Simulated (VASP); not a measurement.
# SrIr2 (Fd-3m) in VASP: further runs

Runs on SrIr2. Level: r2SCAN. Tasks: single point.

Everything below comes from runs of VASP 6.6.1. Logs are shortened: lines on timing, memory, paths and dates and some standing lists are left out, and cuts for length are marked.

### 1 Starting point

The structure is cubic, space group Fd-3m (No. 227). Conventional cell: a = 7.698 Å, b = 7.698 Å, c = 7.698 Å, α = 90.00°, β = 90.00°, γ = 90.00°. Sr (site symmetry -43m) has 12 Ir at 3.19 Å and 4 Sr at 3.33 Å as nearest neighbours. Ir (site symmetry -3m) has 6 Ir at 2.72 Å as nearest neighbours.

### 2 Single point, r2SCAN

Contents of POSCAR:

```
SrIr2
1.0
    0.0000000000      3.8492265283      3.8492265283
    3.8492265283      0.0000000000      3.8492265283
    3.8492265283      3.8492265283      0.0000000000
Sr Ir
2 4
Direct
    0.5000000000      0.5000000000      0.5000000000
    0.7500000000      0.7500000000      0.7500000000
    0.1250000000      0.1250000000      0.1250000000
    0.6250000000      0.1250000000      0.1250000000
    0.1250000000      0.1250000000      0.6250000000
    0.1250000000      0.6250000000      0.1250000000
```

Contents of INCAR.step1:

```
SYSTEM = SrIr2
ALGO = Normal
EDIFF = 1E-4
ENCUT = 520
GGA = PE
ISMEAR = 0
LASPH = .True.
LCHARG = .False.
LREAL = .False.
LWAVE = .True.
NBANDS = 37
NELM = 100
PREC = Accurate
SIGMA = 0.1
```

Contents of INCAR.step2:

```
SYSTEM = SrIr2
ALGO = Normal
EDIFF = 1E-6
ENCUT = 520
ISIF = 2
ISMEAR = 0
ISTART = 1
LASPH = .True.
LCHARG = .False.
LMIXTAU = .True.
LREAL = .False.
LWAVE = .False.
METAGGA = R2SCAN
NBANDS = 37
NELM = 100
PREC = Accurate
SIGMA = 0.1
```

Contents of KPOINTS:

```
k-points
0
Gamma
  4 4 4
  0 0 0
```

Potentials or basis: VASP PAW PBE potentials, release 64 (Sr_sv, Ir).

Run with:

```console
$ cat potpaw_PBE.64/Sr_sv/POTCAR potpaw_PBE.64/Ir/POTCAR > POTCAR
$ cp INCAR.step1 INCAR
$ mpirun -np 1 vasp_std > vasp.out
$ cp INCAR.step2 INCAR
$ mpirun -np 1 vasp_std > vasp.out
```

OUTCAR:

```text
SYSTEM = SrIr2
   EDIFF = 1E-6
   ENCUT = 520
   ISIF = 2
   ISMEAR = 0
   ISTART = 1
   LASPH = .True.
   LREAL = .False.
   METAGGA = R2SCAN
   NELM = 100
   PREC = Accurate

 ion  position               nearest neighbor table
   1  0.500  0.500  0.500-   3 3.19   3 3.19   3 3.19   4 3.19   5 3.19   6 3.19   6 3.19   4 3.19
                             6 3.19   5 3.19   4 3.19   5 3.19   2 3.33   2 3.33   2 3.33   2 3.33
   2  0.750  0.750  0.750-   4 3.19   5 3.19   6 3.19   3 3.19   3 3.19   3 3.19   4 3.19   4 3.19
                             5 3.19   6 3.19   5 3.19   6 3.19   1 3.33   1 3.33   1 3.33   1 3.33
   3  0.125  0.125  0.125-   4 2.72   5 2.72   6 2.72   5 2.72   6 2.72   4 2.72   1 3.19   2 3.19
                             1 3.19   2 3.19   1 3.19   2 3.19
   4  0.625  0.125  0.125-   3 2.72   5 2.72   6 2.72   3 2.72   5 2.72   6 2.72   1 3.19   2 3.19
                             2 3.19   1 3.19   2 3.19   1 3.19
   5  0.125  0.125  0.625-   3 2.72   3 2.72   4 2.72   6 2.72   6 2.72   4 2.72   1 3.19   2 3.19
                             1 3.19   2 3.19   1 3.19   2 3.19
   6  0.125  0.625  0.125-   3 2.72   5 2.72   3 2.72   4 2.72   5 2.72   4 2.72   1 3.19   2 3.19
                             1 3.19   2 3.19   1 3.19   2 3.19

  LATTYP: Found a face centered cubic cell.
 ALAT       =     7.6984530566

  Lattice vectors:

 A1 = (   0.0000000000,   3.8492265283,   3.8492265283)
 A2 = (   3.8492265283,   0.0000000000,   3.8492265283)
 A3 = (   3.8492265283,   3.8492265283,   0.0000000000)

Analysis of symmetry for initial positions (statically):
=====================================================================
 Subroutine PRICEL returns:
 Original cell was already a primitive cell.

 Routine SETGRP: Setting up the symmetry group for a
 face centered cubic supercell.

 Subroutine GETGRP returns: Found 48 space group operations
 (whereof 24 operations were pure point group operations)
 out of a pool of 48 trial point group operations.

The static configuration has the point symmetry T_d .
 The point group associated with its full space group is O_h .

Analysis of symmetry for dynamics (positions and initial velocities):
=====================================================================
 Subroutine PRICEL returns:
 Original cell was already a primitive cell.

 Routine SETGRP: Setting up the symmetry group for a
 face centered cubic supercell.

 Subroutine GETGRP returns: Found 48 space group operations
 (whereof 24 operations were pure point group operations)
 out of a pool of 48 trial point group operations.

The dynamic configuration has the point symmetry T_d .
 The point group associated with its full space group is O_h .

 Subroutine INISYM returns: Found 48 space group operations
 (whereof 24 operations are pure point group operations),
 and found     1 'primitive' translations

----------------------------------------------------------------------------------------

                                     Primitive cell

  volume of cell :     114.0645

  direct lattice vectors                    reciprocal lattice vectors
     0.000000000  3.849226528  3.849226528    -0.129896226  0.129896226  0.129896226
     3.849226528  0.000000000  3.849226528     0.129896226 -0.129896226  0.129896226
     3.849226528  3.849226528  0.000000000     0.129896226  0.129896226 -0.129896226

  length of vectors
     5.443628361  5.443628361  5.443628361     0.224986864  0.224986864  0.224986864

  position of ions in fractional coordinates (direct lattice)
     0.500000000  0.500000000  0.500000000
     0.750000000  0.750000000  0.750000000
     0.125000000  0.125000000  0.125000000
     0.625000000  0.125000000  0.125000000
     0.125000000  0.125000000  0.625000000
     0.125000000  0.625000000  0.125000000

  ion indices of the primitive-cell ions
   primitive index   ion index
                 1           1
                 2           2
                 3           3
                 4           4
                 5           5
                 6           6

----------------------------------------------------------------------------------------

 KPOINTS: k-points

Automatic generation of k-mesh.
 Grid dimensions read from file:
 generate k-points for:    4    4    4

 Generating k-lattice:

  Cartesian coordinates                     Fractional coordinates (reciprocal lattice)
    -0.032474057  0.032474057  0.032474057     0.250000000  0.000000000  0.000000000
     0.032474057 -0.032474057  0.032474057     0.000000000  0.250000000  0.000000000
     0.032474057  0.032474057 -0.032474057     0.000000000  0.000000000  0.250000000

  Length of vectors
     0.056246716  0.056246716  0.056246716

  Shift w.r.t. Gamma in fractional coordinates (k-lattice)
     0.000000000  0.000000000  0.000000000

 Subroutine IBZKPT returns following result:
 ===========================================

 Found      8 irreducible k-points:

 Following reciprocal coordinates:
            Coordinates               Weight
  0.000000  0.000000  0.000000      1.000000
  0.250000  0.000000  0.000000      8.000000
  0.500000  0.000000  0.000000      4.000000
  0.250000  0.250000  0.000000      6.000000
  0.500000  0.250000  0.000000     24.000000
 -0.250000  0.250000  0.000000     12.000000
  0.500000  0.500000  0.000000      3.000000
 -0.250000  0.500000  0.250000      6.000000
   k-points           NKPTS =      8   k-points in BZ     NKDIM =      8   number of bands    NBANDS=     37
   number of dos      NEDOS =    301   number of ions     NIONS =      6
   total plane-waves  NPLWV =  64000
   dimension x,y,z NGX =    40 NGY =   40 NGZ =   40
   dimension x,y,z NGXF=    80 NGYF=   80 NGZF=   80
   ions per type =               2   4
   NGX,Y,Z   is equivalent  to a cutoff of  12.22, 12.22, 12.22 a.u.
   NGXF,Y,Z  is equivalent  to a cutoff of  24.43, 24.43, 24.43 a.u.
 SYSTEM =  SrIr2
   PREC   = accura    normal or accurate (medium, high low for compatibility)
   ISTART =      1    job   : 0-new  1-cont  2-samecut
   ICHARG =      0    charge: 1-file 2-atom 10-const
   ISPIN  =      1    spin polarized calculation?
   LNONCOLLINEAR =      F non collinear calculations
   LSORBIT =      F    spin-orbit coupling
   LASPH  =      T    aspherical Exc in radial PAW
   ENCUT  =  520.0 eV  38.22 Ry    6.18 a.u.  10.12 10.12 10.12*2*pi/ulx,y,z
   NELM   =    100;   NELMIN=  2; NELMDL=  0     # of ELM steps
   EDIFF  = 0.1E-05   stopping-criterion for ELM
   LREAL  =      F    real-space projection
   EDIFFG = 0.1E-04   stopping-criterion for IOM
   NSW    =      0    number of steps for IOM
   IBRION =     -1    ionic relax: 0-MD 1-quasi-New 2-CG
   NFREE  =      0    steps in history (QN), initial steepest desc. (CG)
   ISIF   =      2    stress and relaxation
   ISYM   =      2    0-nonsym 1-usesym 2-fastsym
   POTIM  = 0.5000    time-step for ionic-motion
   TEBEG  =    0.0;   TEEND  =   0.0 temperature during run
   PSTRESS=    0.0 pullay stress
   NELECT =      56.0000    total number of electrons
   NUPDOWN=      -1.0000    fix difference up-down
   EMIN   =  10.00;   EMAX   =-10.00  energy-range for DOS
   EFERMI =   0.00;   METHOD = LEGACY
   ISMEAR =     0;   SIGMA  =   0.10  broadening in eV -4-tet -1-fermi 0-gaus
   EFERMI_NEDOS =   21; number of points for ismear=-14 and -15
   IALGO  =     38    algorithm
   IMIX   =      4    mixing-type and parameters
     AMIX     =   0.40;   BMIX     =  1.00
     AMIX_MAG =   1.60;   BMIX_MAG =  1.00
  volume/ion in A,a.u.               =      19.01       128.29
  Fermi-wavevector in a.u.,A,eV,Ry     =   1.291479  2.440542 22.693405  1.667918
  Thomas-Fermi vector in A             =   2.423246
   LORBIT       =      0    0 simple, 1 ext, 2 COOP (PROOUT), +10 PAW based schemes
   METAGGA = R2SCAN    functional components
   LHFCALC =     F    Hartree Fock is set to
   AEXX    =    0.0000 exact exchange contribution
   IVDW    =     0    specifies the selected vdW correction
   LEPSILON=     F    determine dielectric tensor
   LRPA    =     F    only Hartree local field effects (RPA)
 non-spin polarized calculation
 Gauss-broadening in eV      SIGMA  =   0.10
  energy-cutoff  :      520.00
  volume of cell :      114.06
 maximum number of plane-waves:      3119
   NGX = 21   NGY = 21   NGZ = 21

 number of electron      56.0000001 magnetization

 Free energy of the ion-electron system (eV)
  ---------------------------------------------------
  ext. energy  EPLUGINS =         0.00000000
  ---------------------------------------------------
  free energy    TOTEN  =      -241.66826268 eV

  energy without entropy =     -241.64101978  energy(sigma->0) =     -241.65464123

 E-fermi :   5.8620     XC(G=0): -12.7421

 val. band max:        5.8493622657   @ k =   0.5000   0.2500   0.0000
 cond. band min:       5.9448555480   @ k =   0.5000   0.0000   0.0000
 fundamental gap:      0.0954932823
 Fermi energy:         5.8619674299

 k-point     1 :       0.0000    0.0000    0.0000
  band No.  band energies     occupation
      1     -29.5828      2.00000
      2     -29.3739      2.00000
      3     -11.3408      2.00000
      4     -11.3408      2.00000
      5     -11.3408      2.00000
      6     -10.8184      2.00000
[... 29 lines left out ...]
     36      10.9311      0.00000
     37      10.9311      0.00000

 k-point     2 :       0.2500    0.0000    0.0000
  band No.  band energies     occupation
      1     -29.5599      2.00000
      2     -29.3962      2.00000
      3     -11.3610      2.00000
      4     -11.3610      2.00000
      5     -11.3465      2.00000
      6     -10.8443      2.00000
[... 29 lines left out ...]
     36      10.5262      0.00000
     37      10.5262      0.00000

 k-point     3 :       0.5000    0.0000    0.0000
  band No.  band energies     occupation
      1     -29.5285      2.00000
      2     -29.4270      2.00000
      3     -11.4065      2.00000
      4     -11.3787      2.00000
      5     -11.3787      2.00000
      6     -10.8048      2.00000
[... 29 lines left out ...]
     36      10.1093      0.00000
     37      10.1093      0.00000

 k-point     4 :       0.2500    0.2500    0.0000
  band No.  band energies     occupation
      1     -29.5511      2.00000
      2     -29.4048      2.00000
      3     -11.3998      2.00000
      4     -11.3998      2.00000
      5     -11.2465      2.00000
      6     -10.9407      2.00000
[... 29 lines left out ...]
     36      10.6070      0.00000
     37      10.6070      0.00000

 k-point     5 :       0.5000    0.2500    0.0000
  band No.  band energies     occupation
      1     -29.5137      2.00000
      2     -29.4416      2.00000
      3     -11.4821      2.00000
      4     -11.4193      2.00000
      5     -11.2096      2.00000
      6     -10.9678      2.00000
[... 29 lines left out ...]
     36      10.4439      0.00000
     37      10.8846      0.00000

 k-point     6 :      -0.2500    0.2500    0.0000
  band No.  band energies     occupation
      1     -29.5290      2.00000
      2     -29.4265      2.00000
      3     -11.4789      2.00000
      4     -11.3834      2.00000
      5     -11.2517      2.00000
      6     -10.9221      2.00000
[... 29 lines left out ...]
     36      10.2922      0.00000
     37      10.3161      0.00000

 k-point     7 :       0.5000    0.5000    0.0000
  band No.  band energies     occupation
      1     -29.4776      2.00000
      2     -29.4776      2.00000
      3     -11.4565      2.00000
      4     -11.4565      2.00000
      5     -11.1023      2.00000
      6     -11.1023      2.00000
[... 29 lines left out ...]
     36      10.9480      0.00000
     37      11.4999      0.00000

 k-point     8 :      -0.2500    0.5000    0.2500
  band No.  band energies     occupation
      1     -29.4776      2.00000
      2     -29.4776      2.00000
      3     -11.4787      2.00000
      4     -11.4787      2.00000
      5     -11.0828      2.00000
      6     -11.0828      2.00000
[... 29 lines left out ...]
     36      10.5935      0.00000
     37      11.8373      0.00000

------------------------ aborting loop because EDIFF is reached ----------------------------------------

  FORCE on cell =-STRESS in cart. coord.  units (eV):
  Direction    XX          YY          ZZ          XY          YZ          ZX
  --------------------------------------------------------------------------------------
  -------------------------------------------------------------------------------------
  Total        0.5567798      0.5567798      0.5567798     -0.0000000     -0.0000000      0.0000000
  in kB        7.8206646      7.8206646      7.8206646     -0.0000000     -0.0000000      0.0000000
  external PRESSURE =       7.8206646 kB  Pullay stress =       0.0000000 kB

 VOLUME and BASIS-vectors are now :
 -----------------------------------------------------------------------------
  energy-cutoff  :      520.00
  volume of cell :      114.06
      direct lattice vectors                 reciprocal lattice vectors
     0.000000000  3.849226528  3.849226528    -0.129896226  0.129896226  0.129896226
     3.849226528  0.000000000  3.849226528     0.129896226 -0.129896226  0.129896226
     3.849226528  3.849226528  0.000000000     0.129896226  0.129896226 -0.129896226

 POSITION                                       TOTAL-FORCE (eV/Angst)
 -----------------------------------------------------------------------------------
      3.84923      3.84923      3.84923        -0.000000      0.000000      0.000000
      5.77384      5.77384      5.77384         0.000000     -0.000000     -0.000000
      0.96231      0.96231      0.96231         0.000000      0.000000      0.000000
      0.96231      2.88692      2.88692         0.000000      0.000000      0.000000
      2.88692      2.88692      0.96231         0.000000      0.000000      0.000000
      2.88692      0.96231      2.88692         0.000000      0.000000      0.000000
 -----------------------------------------------------------------------------------
    total drift:                               -0.000000     -0.000000      0.000000

  FREE ENERGIE OF THE ION-ELECTRON SYSTEM (eV)
  ---------------------------------------------------
  free  energy   TOTEN  =      -241.6682626785 eV

  energy  without entropy=     -241.6410197812  energy(sigma->0) =     -241.65464123
```

It took 1.8 min on 1 thread of Intel Xeon 6975P-C (Granite Rapids), shared host; peak memory 0.27 GiB.

Results:

- Free energy: -241.6683 eV
- Pressure: 0.8 GPa
- Band gap on the k mesh: none (metal or under the smearing width)

Caveat: the PAW data sets were made with another functional, which shifts forces and pressure a little. Spin-orbit coupling is left out, which matters for the levels of Ir.

### 3 Single point, r2SCAN

This run uses another cell than the first one, of 20.15 Å³/atom, 1.060 times its volume.

Edit POSCAR of step 2 so:

```diff
@@ -2,5 +2,5 @@
 1.0
-    0.0000000000      3.8492265283      3.8492265283
-    3.8492265283      0.0000000000      3.8492265283
-    3.8492265283      3.8492265283      0.0000000000
+    0.0000000000      3.9245000000      3.9245000000
+    3.9245000000      0.0000000000      3.9245000000
+    3.9245000000      3.9245000000      0.0000000000
 Sr Ir
```

Contents of INCAR.step1:

```
PREC = Accurate
ENCUT = 520
ISMEAR = 0
SIGMA = 0.1
LREAL = False
LASPH = True
NELM = 100
NBANDS = 37
GGA = PE
ALGO = Normal
EDIFF = 1E-4
LWAVE = True
LCHARG = False
```

Contents of INCAR.step2:

```
PREC = Accurate
ENCUT = 520
EDIFF = 1E-6
ISMEAR = 0
SIGMA = 0.1
LREAL = False
LASPH = True
NELM = 100
ALGO = Normal
ISIF = 2
LWAVE = False
LCHARG = False
METAGGA = R2SCAN
LMIXTAU = True
NBANDS = 37
ISTART = 1
```

Contents of KPOINTS:

```
Automatic mesh
0
Gamma
  4 4 4
```

Potentials or basis: VASP PAW PBE potentials, release 64 (Sr_sv, Ir).

Run with:

```console
$ cat potpaw_PBE.64/Sr_sv/POTCAR potpaw_PBE.64/Ir/POTCAR > POTCAR
$ cp INCAR.step1 INCAR
$ mpirun -np 1 vasp_std > vasp.out
$ cp INCAR.step2 INCAR
$ mpirun -np 1 vasp_std > vasp.out
```

OUTCAR:

```text
PREC = Accurate
   ENCUT = 520
   EDIFF = 1E-6
   ISMEAR = 0
   LREAL = False
   LASPH = True
   NELM = 100
   ISIF = 2
   METAGGA = R2SCAN
   ISTART = 1

 ion  position               nearest neighbor table
   1  0.500  0.500  0.500-   3 3.25   5 3.25   6 3.25   3 3.25   4 3.25   5 3.25   3 3.25   4 3.25
                             6 3.25   4 3.25   5 3.25   6 3.25   2 3.40   2 3.40   2 3.40   2 3.40
   2  0.750  0.750  0.750-   4 3.25   5 3.25   6 3.25   3 3.25   4 3.25   6 3.25   3 3.25   4 3.25
                             5 3.25   3 3.25   5 3.25   6 3.25   1 3.40   1 3.40   1 3.40   1 3.40
   3  0.125  0.125  0.125-   4 2.78   5 2.78   6 2.78   5 2.78   6 2.78   4 2.78   1 3.25   2 3.25
                             1 3.25   2 3.25   1 3.25   2 3.25
[... 518 lines left out ...]
  Total       -5.7426173     -5.7426173     -5.7426173     -0.0000000     -0.0000000      0.0000000
  in kB      -76.1092538    -76.1092538    -76.1092538     -0.0000000     -0.0000000      0.0000000
  external PRESSURE =     -76.1092538 kB  Pullay stress =       0.0000000 kB

 VOLUME and BASIS-vectors are now :
 -----------------------------------------------------------------------------
  energy-cutoff  :      520.00
  volume of cell :      120.89
      direct lattice vectors                 reciprocal lattice vectors
     0.000000000  3.924500000  3.924500000    -0.127404765  0.127404765  0.127404765
     3.924500000  0.000000000  3.924500000     0.127404765 -0.127404765  0.127404765
     3.924500000  3.924500000  0.000000000     0.127404765  0.127404765 -0.127404765

 POSITION                                       TOTAL-FORCE (eV/Angst)
 -----------------------------------------------------------------------------------
      3.92450      3.92450      3.92450        -0.000000     -0.000000     -0.000000
      5.88675      5.88675      5.88675        -0.000000      0.000000      0.000000
      0.98113      0.98113      0.98113         0.000000     -0.000000      0.000000
      0.98113      2.94338      2.94338         0.000000     -0.000000      0.000000
      2.94338      2.94338      0.98113         0.000000     -0.000000      0.000000
      2.94338      0.98113      2.94338         0.000000     -0.000000      0.000000
 -----------------------------------------------------------------------------------
    total drift:                               -0.000000     -0.000000      0.000000

  FREE ENERGIE OF THE ION-ELECTRON SYSTEM (eV)
  ---------------------------------------------------
  free  energy   TOTEN  =      -241.5145860695 eV

  energy  without entropy=     -241.4851567350  energy(sigma->0) =     -241.49987140
```

OUTCAR.step1:

```text
PREC = Accurate
   ENCUT = 520
   ISMEAR = 0
   LREAL = False
   LASPH = True
[... 546 lines left out ...]
      0.98113      0.98113      0.98113        -0.000000      0.000000     -0.000000
      0.98113      2.94338      2.94338         0.000000     -0.000000     -0.000000
      2.94338      2.94338      0.98113        -0.000000      0.000000     -0.000000
      2.94338      0.98113      2.94338        -0.000000     -0.000000     -0.000000
 -----------------------------------------------------------------------------------
    total drift:                               -0.000000     -0.000000      0.000000

  FREE ENERGIE OF THE ION-ELECTRON SYSTEM (eV)
  ---------------------------------------------------
  free  energy   TOTEN  =       -40.1302312413 eV

  energy  without entropy=      -40.0996926322  energy(sigma->0) =      -40.11496194
```

Wall time 1.9 min (1 thread of Intel Xeon 6975P-C (Granite Rapids), shared host); peak memory 0.28 GiB.

Results:

- Free energy: -241.5146 eV
- Pressure: -7.6 GPa
- Band gap on the k mesh: none (metal or under the smearing width)

Levels at points of the mesh, in eV from the Fermi level:
```tsv
k point	band 24	band 25	band 26	band 27	band 28	band 29	band 30	band 31
(0.00, 0.00, 0.00)	-0.24	-0.12	-0.12	1.22	1.22	1.31	1.53	1.53
(0.50, 0.00, 0.00)	-1.62	-0.37	-0.37	-0.33	0.07	0.07	2.01	2.24
(0.50, 0.50, 0.00)	-1.86	-1.51	-1.51	-0.24	-0.24	-0.08	-0.08	2.09
```

Caveat: the PAW data sets were made with another functional, which shifts forces and pressure a little. The run has no spin-orbit coupling, so splittings on Ir are missing.
